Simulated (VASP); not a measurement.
# LiFeF4 (Amm2) in VASP: single point with PBEsol+U

Aim: the single point of LiFeF4 with PBEsol+U.

Everything below comes from runs of VASP 6.6.1. Logs are shortened: lines on timing, memory, paths and dates and some standing lists are left out, and cuts for length are marked.

**1. The cell of the first run**

The structure is orthorhombic, space group Amm2 (No. 38). Conventional cell: a = 3.036 Å, b = 6.355 Å, c = 6.609 Å, α = 90.00°, β = 90.00°, γ = 90.00°. Li (site symmetry mm2) has 6 F at 2.00 to 2.03 Å within 2.6 Å. Fe (site symmetry mm2) has 6 F at 1.88 to 1.99 Å within 2.5 Å. F (site symmetry m) has 1 Fe at 1.88 Å and 2 Li at 2.00 Å and 1 F at 2.60 Å within 2.6 Å. Within 2.6 Å of F (site symmetry mm2) lie 2 Fe at 1.99 Å and 1 Li at 2.02 Å and 1 F at 2.56 Å. Within 2.6 Å of F (site symmetry m) lie 1 Fe at 1.88 Å and 2 Li at 2.00 Å and 1 F at 2.60 Å. Within 2.6 Å of F (site symmetry mm2) lie 2 Fe at 1.99 Å and 1 Li at 2.03 Å and 1 F at 2.56 Å.

**2. Single point, PBEsol+U, collinear spin, antiferromagnetic start**

The input, INCAR:

```
SYSTEM = LiFeF4
PREC = Accurate
ENCUT = 520
EDIFF = 1E-7
ISMEAR = -1
SIGMA = 0.1
LREAL = .FALSE.
LASPH = .TRUE.
NELM = 150
ALGO = Normal
ISIF = 2
LWAVE = .FALSE.
LCHARG = .FALSE.
ISPIN = 2
MAGMOM = 0 0 4.35 -4.35 0.13 -0.13 0.16 -0.16 0.13 -0.13 0.17 -0.17
LORBIT = 11
LMAXMIX = 4
LDAU = .TRUE.
LDAUTYPE = 2
LDAUL = -1 2 -1
LDAUU = 0 4.5 0
LDAUJ = 0 0 0
LDAUPRINT = 1
GGA = PS
NBANDS = 55
KPAR = 4
```

The input, KPOINTS:

```
Automatic mesh
0
G
  10 6 3
  0 0 0
```

The input, POSCAR:

```
LiFeF4
1.0
    3.0359343721      0.0000000000      0.0000000000
    0.0000000000      3.1774919969      3.3047345672
    0.0000000000     -6.3549839938      6.6094691344
Li Fe F
2 2 8
Direct
    0.5000000000      0.9971561900      0.4985780950
    0.5000000000      0.9971561900      0.9985780950
    0.0000000000      0.4961283000      0.2480641500
    0.0000000000      0.4961283000      0.7480641500
    0.0000000000      0.7913529600      0.1001747250
    0.0000000000      0.7913529600      0.6001747250
    0.5000000000      0.3023194000      0.1511597000
    0.5000000000      0.3023194000      0.6511597000
    0.0000000000      0.2003494500      0.3956764800
    0.0000000000      0.2003494500      0.8956764800
    0.5000000000      0.6896863600      0.3448431800
    0.5000000000      0.6896863600      0.8448431800
```

Potentials or basis: VASP PAW PBE potentials, release 64 (Li_sv, Fe, F).

The run is started by

```sh
$ cat potpaw_PBE.64/Li_sv/POTCAR potpaw_PBE.64/Fe/POTCAR potpaw_PBE.64/F/POTCAR > POTCAR
$ mpirun -np 4 vasp_std > vasp.out
```

OUTCAR:

```text
SYSTEM = LiFeF4
   PREC = Accurate
   ENCUT = 520
   EDIFF = 1E-7
   ISMEAR = -1
   LREAL = .FALSE.
   LASPH = .TRUE.
   NELM = 150
   ISIF = 2
   ISPIN = 2
   LORBIT = 11
   GGA = PS

 ion  position               nearest neighbor table
   1  0.500  0.997  0.499-   9 2.00   9 2.00   6 2.00   6 2.00   8 2.02  11 2.03
   2  0.500  0.997  0.999-  10 2.00  10 2.00   5 2.00   5 2.00   7 2.02  12 2.03
   3  0.000  0.496  0.248-   5 1.88   9 1.88  11 1.99  11 1.99   7 1.99   7 1.99
   4  0.000  0.496  0.748-   6 1.88  10 1.88  12 1.99  12 1.99   8 1.99   8 1.99
   5  0.000  0.791  0.100-   3 1.88   2 2.00   2 2.00
   6  0.000  0.791  0.600-   4 1.88   1 2.00   1 2.00
   7  0.500  0.302  0.151-   3 1.99   3 1.99   2 2.02
   8  0.500  0.302  0.651-   4 1.99   4 1.99   1 2.02
   9  0.000  0.200  0.396-   3 1.88   1 2.00   1 2.00
  10  0.000  0.200  0.896-   4 1.88   2 2.00   2 2.00
  11  0.500  0.690  0.345-   3 1.99   3 1.99   1 2.03
  12  0.500  0.690  0.845-   4 1.99   4 1.99   2 2.03

  LATTYP: Found a simple monoclinic cell.
 ALAT       =     4.5845093467
 B/A-ratio  =     0.6622157667
 C/A-ratio  =     2.0000000000
 COS(beta)  =    -0.0392437874

  Lattice vectors:

 A1 = (   0.0000000000,   3.1774919969,   3.3047345672)
 A2 = (   3.0359343721,   0.0000000000,   0.0000000000)
 A3 = (   0.0000000000,   6.3549839938,  -6.6094691344)

Analysis of symmetry for initial positions (statically):
=====================================================================
 Subroutine PRICEL returns following result:

  LATTYP: Found a base centered orthorhombic cell.
 ALAT       =     6.3549839938
 B/A-ratio  =     1.0400449696
 C/A-ratio  =     0.4777249439
[... 12 lines left out ...]
 Subroutine GETGRP returns: Found  2 space group operations
 (whereof  2 operations were pure point group operations)
 out of a pool of  4 trial point group operations.

The static configuration has the point symmetry C_1h.

Analysis of symmetry for dynamics (positions and initial velocities):
=====================================================================
 Subroutine PRICEL returns following result:

  LATTYP: Found a base centered orthorhombic cell.
 ALAT       =     6.3549839938
 B/A-ratio  =     1.0400449696
 C/A-ratio  =     0.4777249439
[... 12 lines left out ...]
 Subroutine GETGRP returns: Found  2 space group operations
 (whereof  2 operations were pure point group operations)
 out of a pool of  4 trial point group operations.

The dynamic configuration has the point symmetry C_1h.

Analysis of structural, dynamic, and magnetic symmetry:
=====================================================================
 Subroutine PRICEL returns following result:

  LATTYP: Found a base centered orthorhombic cell.
 ALAT       =     6.3549839938
 B/A-ratio  =     1.0400449696
 C/A-ratio  =     0.4777249439
[... 12 lines left out ...]
 Subroutine GETGRP returns: Found  2 space group operations
 (whereof  2 operations were pure point group operations)
 out of a pool of  4 trial point group operations.

The overall configuration has the point symmetry C_1h.

 Subroutine INISYM returns: Found  2 space group operations
 (whereof  2 operations are pure point group operations),
 and found     2 'primitive' translations

----------------------------------------------------------------------------------------

                                     Primitive cell

  volume of cell :      63.7593

[... 188 lines left out ...]
  o =  0.9895  v = -1.0000 -0.0000 -0.0000 -0.0001  0.0000  0.0000  0.0000  0.0000  0.0000  0.0000      0.0000  0.0000  0.0000  0.0000  0.0000  0.0000  0.0000  0.0000  0.0000  0.0000
  o =  1.0524  v = -0.0001  0.0000  0.0000  1.0000 -0.0000  0.0000  0.0000  0.0000  0.0000  0.0000      0.0000  0.0000  0.0000  0.0000  0.0000  0.0000  0.0000  0.0000  0.0000  0.0000
  o =  1.0885  v = -0.0000  0.0003  0.4126 -0.0000  0.9109  0.0000  0.0000  0.0000  0.0000  0.0000      0.0000  0.0000  0.0000  0.0000  0.0000  0.0000  0.0000  0.0000  0.0000  0.0000

atom =   4  type =  2  l = 2

 onsite density matrix

spin component  1

  0.0841 -0.0000 -0.0000  0.0000  0.0000
 -0.0000  0.0886 -0.0000  0.0000 -0.0001
 -0.0000 -0.0000  0.0836 -0.0000  0.0897
  0.0000  0.0000 -0.0000  0.2022 -0.0000
  0.0000 -0.0001  0.0897 -0.0000  0.2325

spin component  2

  0.9895  0.0000  0.0000 -0.0000 -0.0000
  0.0000  0.9878  0.0000 -0.0000  0.0000
  0.0000  0.0000  0.9987  0.0000  0.0407
 -0.0000 -0.0000  0.0000  1.0524  0.0000
 -0.0000  0.0000  0.0407  0.0000  1.0700

 occupancies and eigenvectors

  o =  0.0414  v = -0.0000  0.0001 -0.9051 -0.0000  0.4251  0.0000  0.0000  0.0000  0.0000  0.0000      0.0000  0.0000  0.0000  0.0000  0.0000  0.0000  0.0000  0.0000  0.0000  0.0000
  o =  0.0841  v =  1.0000  0.0000 -0.0000 -0.0001  0.0000  0.0000  0.0000  0.0000  0.0000  0.0000      0.0000  0.0000  0.0000  0.0000  0.0000  0.0000  0.0000  0.0000  0.0000  0.0000
  o =  0.0886  v = -0.0000  1.0000  0.0004  0.0000  0.0005  0.0000  0.0000  0.0000  0.0000  0.0000      0.0000  0.0000  0.0000  0.0000  0.0000  0.0000  0.0000  0.0000  0.0000  0.0000
  o =  0.2022  v = -0.0001  0.0000  0.0000 -1.0000 -0.0000  0.0000  0.0000  0.0000  0.0000  0.0000      0.0000  0.0000  0.0000  0.0000  0.0000  0.0000  0.0000  0.0000  0.0000  0.0000
  o =  0.2747  v =  0.0000 -0.0006  0.4251 -0.0000  0.9051  0.0000  0.0000  0.0000  0.0000  0.0000      0.0000  0.0000  0.0000  0.0000  0.0000  0.0000  0.0000  0.0000  0.0000  0.0000
  o =  0.9803  v =  0.0000  0.0000  0.0000  0.0000  0.0000  0.0000 -0.0000 -0.9109  0.0000  0.4126      0.0000  0.0000  0.0000  0.0000  0.0000  0.0000  0.0000  0.0000  0.0000  0.0000
  o =  0.9878  v =  0.0000  0.0000  0.0000  0.0000  0.0000 -0.0000  1.0000 -0.0001 -0.0000 -0.0002      0.0000  0.0000  0.0000  0.0000  0.0000  0.0000  0.0000  0.0000  0.0000  0.0000
  o =  0.9895  v =  0.0000  0.0000  0.0000  0.0000  0.0000 -1.0000 -0.0000 -0.0000 -0.0001  0.0000      0.0000  0.0000  0.0000  0.0000  0.0000  0.0000  0.0000  0.0000  0.0000  0.0000
  o =  1.0524  v =  0.0000  0.0000  0.0000  0.0000  0.0000 -0.0001  0.0000  0.0000  1.0000 -0.0000      0.0000  0.0000  0.0000  0.0000  0.0000  0.0000  0.0000  0.0000  0.0000  0.0000
  o =  1.0885  v =  0.0000  0.0000  0.0000  0.0000  0.0000 -0.0000  0.0003  0.4126 -0.0000  0.9109      0.0000  0.0000  0.0000  0.0000  0.0000  0.0000  0.0000  0.0000  0.0000  0.0000

 number of electron      78.0000042 magnetization      -0.0000000

 Free energy of the ion-electron system (eV)
  ---------------------------------------------------
  ext. energy  EPLUGINS =         0.00000000
  ---------------------------------------------------
  free energy    TOTEN  =       -63.35298617 eV

  energy without entropy =      -63.35298570  energy(sigma->0) =      -63.35298594

 E-fermi :   0.3206     XC(G=0): -10.1169

 val. band max:       -1.1734194761   @ k =   0.5000   0.5000   0.3333
 cond. band min:       1.8234766902   @ k =   0.0000  -0.0000   0.3333
 fundamental gap:      2.9968961664
 Fermi energy:         0.3206122238

 spin component 1

 k-point     1 :       0.0000    0.0000    0.0000
  band No.  band energies     occupation
      1     -41.5247      1.00000
      2     -41.5246      1.00000
      3     -22.7341      1.00000
      4     -22.4107      1.00000
      5     -22.1352      1.00000
      6     -21.8602      1.00000
[... 2585 lines left out ...]
     50      12.0960      0.00000
     51      12.1389      0.00000

 [... further k-points ...]

 [bands above 51 left out]

------------------------ aborting loop because EDIFF is reached ----------------------------------------

  FORCE on cell =-STRESS in cart. coord.  units (eV):
  Direction    XX          YY          ZZ          XY          YZ          ZX
  --------------------------------------------------------------------------------------
  -------------------------------------------------------------------------------------
  Total       -0.3917238     -0.9646721      0.0203752      0.0000000      0.0040947      0.0000000
  in kB       -4.9217226    -12.1203974      0.2560001      0.0000000      0.0514466      0.0000000
  external PRESSURE =      -5.5953733 kB  Pullay stress =       0.0000000 kB

 VOLUME and BASIS-vectors are now :
 -----------------------------------------------------------------------------
  energy-cutoff  :      520.00
  volume of cell :      127.52
      direct lattice vectors                 reciprocal lattice vectors
     3.035934372  0.000000000  0.000000000     0.329387884  0.000000000  0.000000000
     0.000000000  3.177491997  3.304734567     0.000000000  0.157356809  0.151298082
     0.000000000 -6.354983994  6.609469134     0.000000000 -0.078678404  0.075649041

 POSITION                                       TOTAL-FORCE (eV/Angst)
 -----------------------------------------------------------------------------------
      1.51797      0.00000      6.59067        -0.000000      0.000637     -0.020035
      1.51797     -3.17749      9.89541        -0.000000      0.000637     -0.020035
      0.00000      0.00000      3.27914        -0.000000     -0.000511      0.003094
      0.00000     -3.17749      6.58388        -0.000000     -0.000511      0.003094
      0.00000      1.87791      3.27731        -0.000000     -0.268003      0.002951
      0.00000     -1.29958      6.58205        -0.000000     -0.268003      0.002951
      1.51797      0.00000      1.99817        -0.000000      0.001272      0.253244
      1.51797     -3.17749      5.30291        -0.000000      0.001272      0.253244
      0.00000     -1.87791      3.27731         0.000000      0.267637      0.006539
      0.00000     -5.05540      6.58205        -0.000000      0.267637      0.006539
      1.51797      0.00000      4.55846         0.000000     -0.001031     -0.245792
      1.51797     -3.17749      7.86320         0.000000     -0.001031     -0.245792
 -----------------------------------------------------------------------------------
    total drift:                                0.000000     -0.001462      0.005450

  FREE ENERGIE OF THE ION-ELECTRON SYSTEM (eV)
  ---------------------------------------------------
  free  energy   TOTEN  =       -63.3529861659 eV

  energy  without entropy=      -63.3529857044  energy(sigma->0) =      -63.35298594

 total charge

# of ion       s       p       d       tot
------------------------------------------
    1        2.012   0.044   0.000   2.056
    2        2.012   0.044   0.000   2.056
    3        0.361   0.544   5.761   6.666
    4        0.361   0.544   5.761   6.666
    5        1.734   4.364   0.000   6.098
    6        1.734   4.364   0.000   6.098
    7        1.736   4.359   0.000   6.094
    8        1.736   4.359   0.000   6.094
    9        1.734   4.364   0.000   6.098
   10        1.734   4.364   0.000   6.098
   11        1.736   4.358   0.000   6.094
   12        1.736   4.358   0.000   6.094
--------------------------------------------------
tot         18.625  36.064  11.522  66.212

 magnetization (x)

# of ion       s       p       d       tot
------------------------------------------
    1       -0.000  -0.000   0.000  -0.000
    2        0.000   0.000   0.000   0.000
    3        0.020   0.021   4.400   4.440
    4       -0.020  -0.021  -4.400  -4.440
    5        0.002   0.109   0.000   0.111
    6       -0.002  -0.109   0.000  -0.111
    7        0.004   0.130   0.000   0.134
    8       -0.004  -0.130   0.000  -0.134
    9        0.002   0.109   0.000   0.111
   10       -0.002  -0.109   0.000  -0.111
   11        0.004   0.131   0.000   0.135
   12       -0.004  -0.131   0.000  -0.135
--------------------------------------------------
tot          0.000   0.000   0.000   0.000
```

It took 3.7 min on 4 MPI ranks of Intel Xeon Platinum 8375C at 2.90GHz (Ice Lake), shared host; peak memory 0.67 GiB.

Results:

* Free energy: -63.3530 eV
* Largest force: 0.268 eV/Å
* Band gap on the k mesh: 3.00 eV
* Net moment: 0.00 μB per cell
* Site moments: Li -0.00, +0.00; Fe +4.44, -4.44; F +0.11, -0.11, +0.13, -0.13, +0.14, -0.14 (each value once) μB
* Valence electrons inside the program's atomic spheres: Li 2.06; Fe 6.67; F 6.10, 6.09 (each value once)

Forces on the atoms (eV/Å):
```
Li   0.000  0.001 -0.020
Li   0.000  0.001 -0.020
Fe   0.000 -0.001  0.003
Fe   0.000 -0.001  0.003
F    0.000 -0.268  0.003
F    0.000 -0.268  0.003
F    0.000  0.001  0.253
F    0.000  0.001  0.253
F    0.000  0.268  0.007
F    0.000  0.268  0.007
F    0.000 -0.001 -0.246
F    0.000 -0.001 -0.246
```

Eigenvalues of the final occupation matrices:
| site | spin | trace | eigenvalues |
| --- | --- | --- | --- |
| site 3 d | 1 | 5.10 | 0.98 0.99 0.99 1.05 1.09 |
| site 3 d | 2 | 0.69 | 0.04 0.08 0.09 0.20 0.27 |
| site 4 d | 1 | 0.69 | 0.04 0.08 0.09 0.20 0.27 |
| site 4 d | 2 | 5.10 | 0.98 0.99 0.99 1.05 1.09 |

Caveat: the cutoff is under 1.25 times the usual one of these potentials, so pressure, stress and relaxed cells hold a basis-set (Pulay) error; the PAW data sets were made with another functional, which shifts forces and pressure a little. A k mesh can miss the band edges.
